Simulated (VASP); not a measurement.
# NbB2: cell size and functional, part 2 of 2

Which functional gives which lattice for NbB2? The starting structure is a measured crystal structure from the Crystallography Open Database. The first relaxation on each setting starts from this cell expanded by 3 % in volume.

VASP 6.6.1.

Results so far: PBEsol 9.09 Å³ an atom; LDA 8.94 Å³ an atom; PBE 9.27 Å³ an atom; PBEsol + D3(BJ) 8.87 Å³ an atom.

## 6. Relaxation with r2SCAN

Level of this step: r2SCAN; plane waves and PAW (Nb_sv, B) (VASP).

r2SCAN adds the kinetic-energy density, costs more than a GGA and is run with LASPH.

The input, INCAR:

```
SYSTEM = NbB2
PREC = Accurate
ENCUT = 450
EDIFF = 1E-06
NELM = 100
ISMEAR = 1
SIGMA = 0.15
LREAL = .FALSE.
ALGO = Normal
METAGGA = R2SCAN
LASPH = .TRUE.
NBANDS = 15
LORBIT = 11
LWAVE = .FALSE.
LCHARG = .FALSE.
KPAR = 4
IBRION = 2
NSW = 50
ISIF = 3
EDIFFG = -0.006
```

The input, POSCAR:

```
NbB2
1.0
    3.1407940819      0.0000000000      0.0000000000
   -1.5703970409      2.7200074630      0.0000000000
    0.0000000000      0.0000000000      3.3023783433
Nb B
1 2
Direct
    0.0000000000      0.0000000000      0.0000000000
    0.6666666667      0.3333333333      0.5000000000
    0.3333333333      0.6666666667      0.5000000000
```

The input, KPOINTS:

```
Automatic mesh
0
Gamma
14 14 12
0 0 0
```

PAW data sets: Nb_sv and B (PBE family, release 64).

On the command line:

```sh
$ mpirun -np 4 vasp_std
```

Output:

```text
[banner, memory and clock lines left out]
running    4 mpi-ranks, on    1 nodes
[...]
[... a notice as in an earlier step ...]

 LDA part: xc-table for (None), standard interpolation
 POSCAR, INCAR and KPOINTS ok, starting setup
[...]
entering main loop
       N       E                     dE             d eps       ncg     rms          rms(c)
DAV:   1     0.108230007028E+03    0.10823E+03   -0.94526E+03  5040   0.115E+03
DAV:   2    -0.449083778356E+02   -0.15314E+03   -0.14881E+03  6314   0.399E+02
DAV:   3    -0.508464287601E+02   -0.59381E+01   -0.58164E+01  8359   0.661E+01
DAV:   4    -0.510550238024E+02   -0.20860E+00   -0.20826E+00  6347   0.112E+01
[...]
DAV:  10    -0.417819349573E+02   -0.20777E-04   -0.29750E-04  6831   0.189E-01    0.288E-02
DAV:  11    -0.417819364901E+02   -0.15329E-05   -0.15302E-05  7269   0.348E-02    0.150E-02
DAV:  12    -0.417819366263E+02   -0.13612E-06   -0.30557E-06  5873   0.188E-02
   1 F= -.41781937E+02 E0= -.41782202E+02  d E =-.417819E+02
[... from here on, the cycles between the ionic steps are left out ...]
   2 F= -.41772276E+02 E0= -.41772272E+02  d E =0.966103E-02
   3 F= -.41795613E+02 E0= -.41795740E+02  d E =-.136762E-01
   4 F= -.41797338E+02 E0= -.41797331E+02  d E =-.172491E-02
   5 F= -.41797467E+02 E0= -.41797453E+02  d E =-.185449E-02
[...]
reached required accuracy - stopping structural energy minimisation
```

Elapsed: 4.5 min, on 4 MPI ranks of AMD EPYC 7R43, shared host; peak memory 0.61 GiB; 18 min of CPU time.

From OUTCAR (step 6):

```text
  Total       -0.0148331     -0.0148331     -0.0122243     -0.0000000     -0.0000000      0.0000000
  in kB       -0.8586086     -0.8586086     -0.7075991     -0.0000000     -0.0000000      0.0000000
  external PRESSURE =      -0.8082721 kB  Pullay stress =       0.0000000 kB

 POSITION                                       TOTAL-FORCE (eV/Angst)
 -----------------------------------------------------------------------------------
     -1.55148      2.68725      0.00000         0.000000      0.000000      0.000000
      1.55148      0.89575      1.65971        -0.000000      0.000000      0.000000
     -0.00000      1.79150      1.65971         0.000000     -0.000000     -0.000000
 -----------------------------------------------------------------------------------
    total drift:                               -0.000000      0.000000      0.000000

  FREE ENERGIE OF THE ION-ELECTRON SYSTEM (eV)
  ---------------------------------------------------
  free  energy   TOTEN  =       -41.7974672773 eV

  energy  without entropy=      -41.7974248830  energy(sigma->0) =      -41.79745315

[... 2 parts as in an earlier step ...]

[... 2 further parts left out ...]
[key lines of the parts left out:]
E-fermi :  12.6366
```

With r2SCAN the relaxed cell holds 9.226 Å³ an atom, +1.05 % against the measured cell, with a = 3.103 Å and c = 3.319 Å. That is +1.52 % from PBEsol.

## 7. Relaxation with PBEsol+U (Nb d 2 eV)

The U is chosen by hand, not computed for this crystal, and pushes the named shell towards whole occupations.

Edit INCAR of step 6 so:

```diff
@@ -9,5 +9,12 @@
 ALGO = Normal
-METAGGA = R2SCAN
+GGA = PS
+NBANDS = 15
+LDAU = .TRUE.
+LDAUTYPE = 2
+LDAUL = 2 -1
+LDAUU = 2 0
+LDAUJ = 0 0
+LDAUPRINT = 1
 LASPH = .TRUE.
-NBANDS = 15
+LMAXMIX = 4
 LORBIT = 11
```

POSCAR is that of step 6.

KPOINTS is that of step 6.

On the command line:

```sh
$ mpirun -np 4 vasp_std
```

Output:

```text
[... set-up lines as in an earlier step ...]
 entering main loop
       N       E                     dE             d eps       ncg     rms          rms(c)
DAV:   1     0.125198605740E+03    0.12520E+03   -0.92223E+03  5048   0.112E+03
DAV:   2    -0.232664001120E+02   -0.14847E+03   -0.14430E+03  6349   0.388E+02
DAV:   3    -0.287646369229E+02   -0.54982E+01   -0.54111E+01  8109   0.634E+01
DAV:   4    -0.289707236566E+02   -0.20609E+00   -0.20590E+00  6385   0.113E+01
[...]
DAV:  11    -0.254984555770E+02   -0.33769E-06   -0.36883E-05  7047   0.631E-02    0.886E-03
DAV:  12    -0.254984544207E+02    0.11563E-05   -0.15205E-06  5309   0.129E-02    0.251E-03
DAV:  13    -0.254984544226E+02   -0.18740E-08   -0.24346E-07  3598   0.602E-03
   1 F= -.25498454E+02 E0= -.25498618E+02  d E =-.254985E+02
[... from here on, the cycles between the ionic steps are left out ...]
   2 F= -.25484102E+02 E0= -.25484197E+02  d E =0.143521E-01
   3 F= -.25514685E+02 E0= -.25514797E+02  d E =-.162308E-01
   4 F= -.25514684E+02 E0= -.25514794E+02  d E =-.162294E-01
   5 F= -.25516217E+02 E0= -.25516288E+02  d E =-.153344E-02
   6 F= -.25516342E+02 E0= -.25516428E+02  d E =-.165811E-02
   7 F= -.25516343E+02 E0= -.25516427E+02  d E =-.165928E-02
[...]
reached required accuracy - stopping structural energy minimisation
```

The job ended after 75 s (4 MPI ranks; peak memory 0.63 GiB; 4.9 min of CPU time).

From OUTCAR (step 7):

```text
  Total        0.0155251      0.0155251      0.0106911      0.0000000     -0.0000000      0.0000000
  in kB        0.9018659      0.9018659      0.6210584      0.0000000     -0.0000000      0.0000000
  external PRESSURE =       0.8082634 kB  Pullay stress =       0.0000000 kB

 POSITION                                       TOTAL-FORCE (eV/Angst)
 -----------------------------------------------------------------------------------
      0.00000      0.00000      0.00000        -0.000000      0.000000     -0.000000
      1.55026      0.89504      1.65642        -0.000000      0.000000      0.000000
     -0.00000      1.79009      1.65642         0.000000     -0.000000      0.000000
 -----------------------------------------------------------------------------------
    total drift:                               -0.000000      0.000000      0.000000

  FREE ENERGIE OF THE ION-ELECTRON SYSTEM (eV)
  ---------------------------------------------------
  free  energy   TOTEN  =       -25.5163430677 eV

  energy  without entropy=      -25.5165954791  energy(sigma->0) =      -25.51642720

[... 2 parts as in an earlier step ...]

[... 2 further parts left out ...]
[key lines of the parts left out:]
E-fermi :  12.6899
```

With PBEsol+U (Nb d 2 eV) the relaxed cell holds 9.193 Å³ an atom, +0.69 % against the measured cell, with a = 3.101 Å and c = 3.313 Å. That is +1.16 % from PBEsol.

## 8. Relaxation with LDA+U (Nb d 2 eV)

This run starts from the cell of an earlier relaxation, which isn't shown; the restart sets up the plane waves anew.

Edit INCAR of step 7 so:

```diff
@@ -9,3 +9,3 @@
 ALGO = Normal
-GGA = PS
+GGA = CA
 NBANDS = 15
```

The input, POSCAR:

```
NbB2
1.0
    3.0796627478      0.0000000000      0.0000000000
   -1.5398313738      2.6670661747      0.0000000000
    0.0000000000      0.0000000000      3.3014817876
Nb B
1 2
Direct
    0.0000000000      0.0000000000      0.0000000000
    0.6666666667      0.3333333333      0.5000000000
    0.3333333333      0.6666666667      0.5000000000
```

KPOINTS is that of step 7.

The projector-augmented-wave data sets are Nb_sv and B (LDA family, release 64).

On the command line:

```sh
$ mpirun -np 4 vasp_std
```

Output:

```text
[... set-up lines as in an earlier step ...]
 entering main loop
       N       E                     dE             d eps       ncg     rms          rms(c)
DAV:   1     0.131372679746E+03    0.13137E+03   -0.92366E+03  5096   0.113E+03
DAV:   2    -0.239627061615E+02   -0.15534E+03   -0.15035E+03  6342   0.409E+02
DAV:   3    -0.302273695302E+02   -0.62647E+01   -0.61762E+01  7934   0.692E+01
DAV:   4    -0.304973654658E+02   -0.27000E+00   -0.26969E+00  6668   0.133E+01
[...]
DAV:  10    -0.266442000484E+02    0.14291E-03   -0.59728E-04  7078   0.242E-01    0.239E-02
DAV:  11    -0.266441983041E+02    0.17443E-05   -0.32602E-05  6922   0.654E-02    0.117E-02
DAV:  12    -0.266441974094E+02    0.89472E-06   -0.38683E-06  6931   0.235E-02
   1 F= -.26644197E+02 E0= -.26644345E+02  d E =-.266442E+02
[...]
reached required accuracy - stopping structural energy minimisation
```

Wall time 23 s (4 MPI ranks); peak memory 0.53 GiB.

Parts of OUTCAR (step 8):

```text
  Total        0.0063795      0.0063795     -0.0072504      0.0000000      0.0000000      0.0000000
  in kB        0.3769210      0.3769210     -0.4283777      0.0000000      0.0000000      0.0000000
  external PRESSURE =       0.1084881 kB  Pullay stress =       0.0000000 kB

 POSITION                                       TOTAL-FORCE (eV/Angst)
 -----------------------------------------------------------------------------------
      0.00000      0.00000      0.00000        -0.000000      0.000000      0.000000
      1.53983      0.88902      1.65074         0.000000      0.000000      0.000000
     -0.00000      1.77804      1.65074        -0.000000      0.000000     -0.000000
 -----------------------------------------------------------------------------------
    total drift:                               -0.000000      0.000000      0.000000

  FREE ENERGIE OF THE ION-ELECTRON SYSTEM (eV)
  ---------------------------------------------------
  free  energy   TOTEN  =       -26.6441974094 eV

  energy  without entropy=      -26.6446407199  energy(sigma->0) =      -26.64434518

[... 2 parts as in an earlier step ...]

[... 2 further parts left out ...]
[key lines of the parts left out:]
E-fermi :  12.9665
```

With LDA+U (Nb d 2 eV) the relaxed cell holds 9.039 Å³ an atom, -1.00 % against the measured cell, with a = 3.080 Å and c = 3.301 Å. That is -0.54 % from PBEsol.

## 9. Relaxation with r2SCAN + rVV10

rVV10 adds a nonlocal correlation energy for dispersion.

The input, INCAR:

```
SYSTEM = NbB2
PREC = Accurate
ENCUT = 450
EDIFF = 1E-06
NELM = 100
ISMEAR = 1
SIGMA = 0.15
LREAL = .FALSE.
ALGO = Normal
METAGGA = R2SCAN
LUSE_VDW = .TRUE.
IVDW_NL = 2
BPARAM = 11.95
CPARAM = 0.0093
LASPH = .TRUE.
NBANDS = 15
LORBIT = 11
LWAVE = .FALSE.
LCHARG = .FALSE.
KPAR = 4
IBRION = 2
NSW = 50
ISIF = 3
EDIFFG = -0.006
```

The input, POSCAR:

```
NbB2
1.0
    3.1407940819      0.0000000000      0.0000000000
   -1.5703970409      2.7200074630      0.0000000000
    0.0000000000      0.0000000000      3.3023783433
Nb B
1 2
Direct
    0.0000000000      0.0000000000      0.0000000000
    0.6666666667      0.3333333333      0.5000000000
    0.3333333333      0.6666666667      0.5000000000
```

KPOINTS is that of step 8.

Potentials, in the order of the species: Nb_sv and B (PBE family, release 64).

On the command line:

```sh
$ mpirun -np 4 vasp_std
```

Output:

```text
[banner, memory and clock lines left out]
running    4 mpi-ranks, on    1 nodes
[...]
|                                                                             |
|               ----> ADVICE to this user running VASP <----                  |
|                                                                             |
|     You have switched on vdW-DFT.                                           |
|     This routine was written and supplied by Jiri Klimes. We recommend      |
|     that you carefully read and cite the following publications:            |
|       J. Klimes, D.R. Bowler, A. Michelides                                 |
|          J. Phys.: Cond Matt. 22 022201 (2010)                              |
|       J. Klimes, D.R. Bowler, A. Michelides                                 |
|          Phys. Rev. B. 83, 195131 (2011)                                    |
|     and references therein.                                                 |
|                                                                             |

[...]
DAV:  11    -0.415730231463E+02   -0.16109E-05   -0.15429E-05  7290   0.349E-02    0.146E-02
Total rVV10 correction in eV:      0.2087593    19.3708096
Total rVV10 correction in eV:      0.2087593    19.3708096
Total rVV10 correction in eV:      0.2087593    19.3708096
Total rVV10 correction in eV:      0.2087593    19.3708096
DAV:  12    -0.415730231537E+02   -0.73942E-08   -0.29183E-06  5704   0.187E-02
Total rVV10 correction in eV:      0.2087647    19.3708096
Total rVV10 correction in eV:      0.2087647    19.3708096
Total rVV10 correction in eV:      0.2087647    19.3708096
Total rVV10 correction in eV:      0.2087647    19.3708096
Total rVV10 correction in eV:      0.2087619    19.3708096
Total rVV10 correction in eV:      0.2087619    19.3708096
Total rVV10 correction in eV:      0.2087619    19.3708096
Total rVV10 correction in eV:      0.2087619    19.3708096
   1 F= -.41573023E+02 E0= -.41573286E+02  d E =-.415730E+02
[... from here on, the cycles between the ionic steps are left out ...]
   2 F= -.41557749E+02 E0= -.41557752E+02  d E =0.152737E-01
   3 F= -.41589867E+02 E0= -.41590003E+02  d E =-.168442E-01
   4 F= -.41591347E+02 E0= -.41591350E+02  d E =-.147933E-02
   5 F= -.41591474E+02 E0= -.41591463E+02  d E =-.160700E-02
[...]
reached required accuracy - stopping structural energy minimisation
```

It took 5.5 min on 4 MPI ranks; peak memory 0.86 GiB; 22 min of CPU time.

Parts of OUTCAR (step 9):

```text
  Total       -0.0163296     -0.0163296     -0.0139865     -0.0000000     -0.0000000     -0.0000000
  in kB       -0.9481860     -0.9481860     -0.8121336     -0.0000000     -0.0000000     -0.0000000
  external PRESSURE =      -0.9028352 kB  Pullay stress =       0.0000000 kB

 POSITION                                       TOTAL-FORCE (eV/Angst)
 -----------------------------------------------------------------------------------
     -1.55045      2.68545      0.00000        -0.000000      0.000000      0.000000
      1.55045      0.89515      1.65675         0.000000      0.000000     -0.000000
     -0.00000      1.79030      1.65675        -0.000000     -0.000000      0.000000
 -----------------------------------------------------------------------------------
    total drift:                               -0.000000      0.000000      0.000000

  FREE ENERGIE OF THE ION-ELECTRON SYSTEM (eV)
  ---------------------------------------------------
  free  energy   TOTEN  =       -41.5914743524 eV

  energy  without entropy=      -41.5914392984  energy(sigma->0) =      -41.59146267

[... 2 parts as in an earlier step ...]

[... 2 further parts left out ...]
[key lines of the parts left out:]
E-fermi :  12.6765
```

With r2SCAN + rVV10 the relaxed cell holds 9.198 Å³ an atom, +0.74 % against the measured cell, with a = 3.101 Å and c = 3.314 Å. That is +1.20 % from PBEsol.

## 10. Comparison

```
               level  volume (Å³/atom)  against the measured cell (%)   a (Å)   c (Å)  pressure left (GPa)  core minutes
              PBEsol             9.088                          -0.46  3.0958   3.285                 0.04          6.67
                 LDA             8.936                          -2.12  3.0754   3.273                -0.03          9.07
                 PBE              9.27                           1.53  3.1085  3.3232                 0.01          4.73
     PBEsol + D3(BJ)             8.869                          -2.86  3.0733  3.2528                 0.02          10.6
              r2SCAN             9.226                           1.05   3.103  3.3194                -0.08          18.1
PBEsol+U (Nb d 2 eV)             9.193                           0.69  3.1005  3.3128                 0.08           5.0
   LDA+U (Nb d 2 eV)             9.039                           -1.0  3.0797  3.3015                 0.01           6.2
      r2SCAN + rVV10             9.198                           0.74  3.1009  3.3135                -0.09          21.9
```

Core minutes are wall time times ranks, summed over the relaxations behind a row (those for a bulk modulus apart), on shared hosts.

## 11. What came out

| Property | Result |
| --- | --- |
| volume, PBEsol | 9.088 Å³/atom |
| volume, LDA | 8.936 Å³/atom |
| volume, PBE | 9.270 Å³/atom |
| volume, PBEsol + D3(BJ) | 8.869 Å³/atom |
| volume, r2SCAN | 9.226 Å³/atom |
| volume, PBEsol+U (Nb d 2 eV) | 9.193 Å³/atom |
| volume, LDA+U (Nb d 2 eV) | 9.039 Å³/atom |
| volume, r2SCAN + rVV10 | 9.198 Å³/atom |

Across 8 levels the volume of NbB2 spans 4.5 %, from 8.87 Å³ an atom (PBEsol + D3(BJ)) to 9.27 Å³ (PBE). Against the measured volume of the starting structure, PBEsol comes nearest (-0.5 %) and PBEsol + D3(BJ) lies farthest (-2.9 %). The measured cell holds zero-point expansion and, unless it was taken cold, thermal expansion, which the runs lack, so small differences decide nothing. Adding D3(BJ) to PBEsol changes the volume by -2.4 %. Adding rVV10 to r2SCAN changes the volume by -0.3 %. LASPH is on in some of these runs and off in others, which adds a little to the differences. All runs keep the symmetry of the start, so they can't find a distortion of lower symmetry. Further runs on this material are not shown.

[Lines on the potential files, build, host, timing and source positions are cut from VASP's logs without a mark.]

[Logs are printed without paths, hosts, clocks, repeated set-up lines and the standing remarks that a program may print on its own settings, such as how far it seeks lower states.]

[Hosts, paths, dates, database ids (printed as entryN), source tags and the programs' standing remarks are cut or masked in the printed files.]
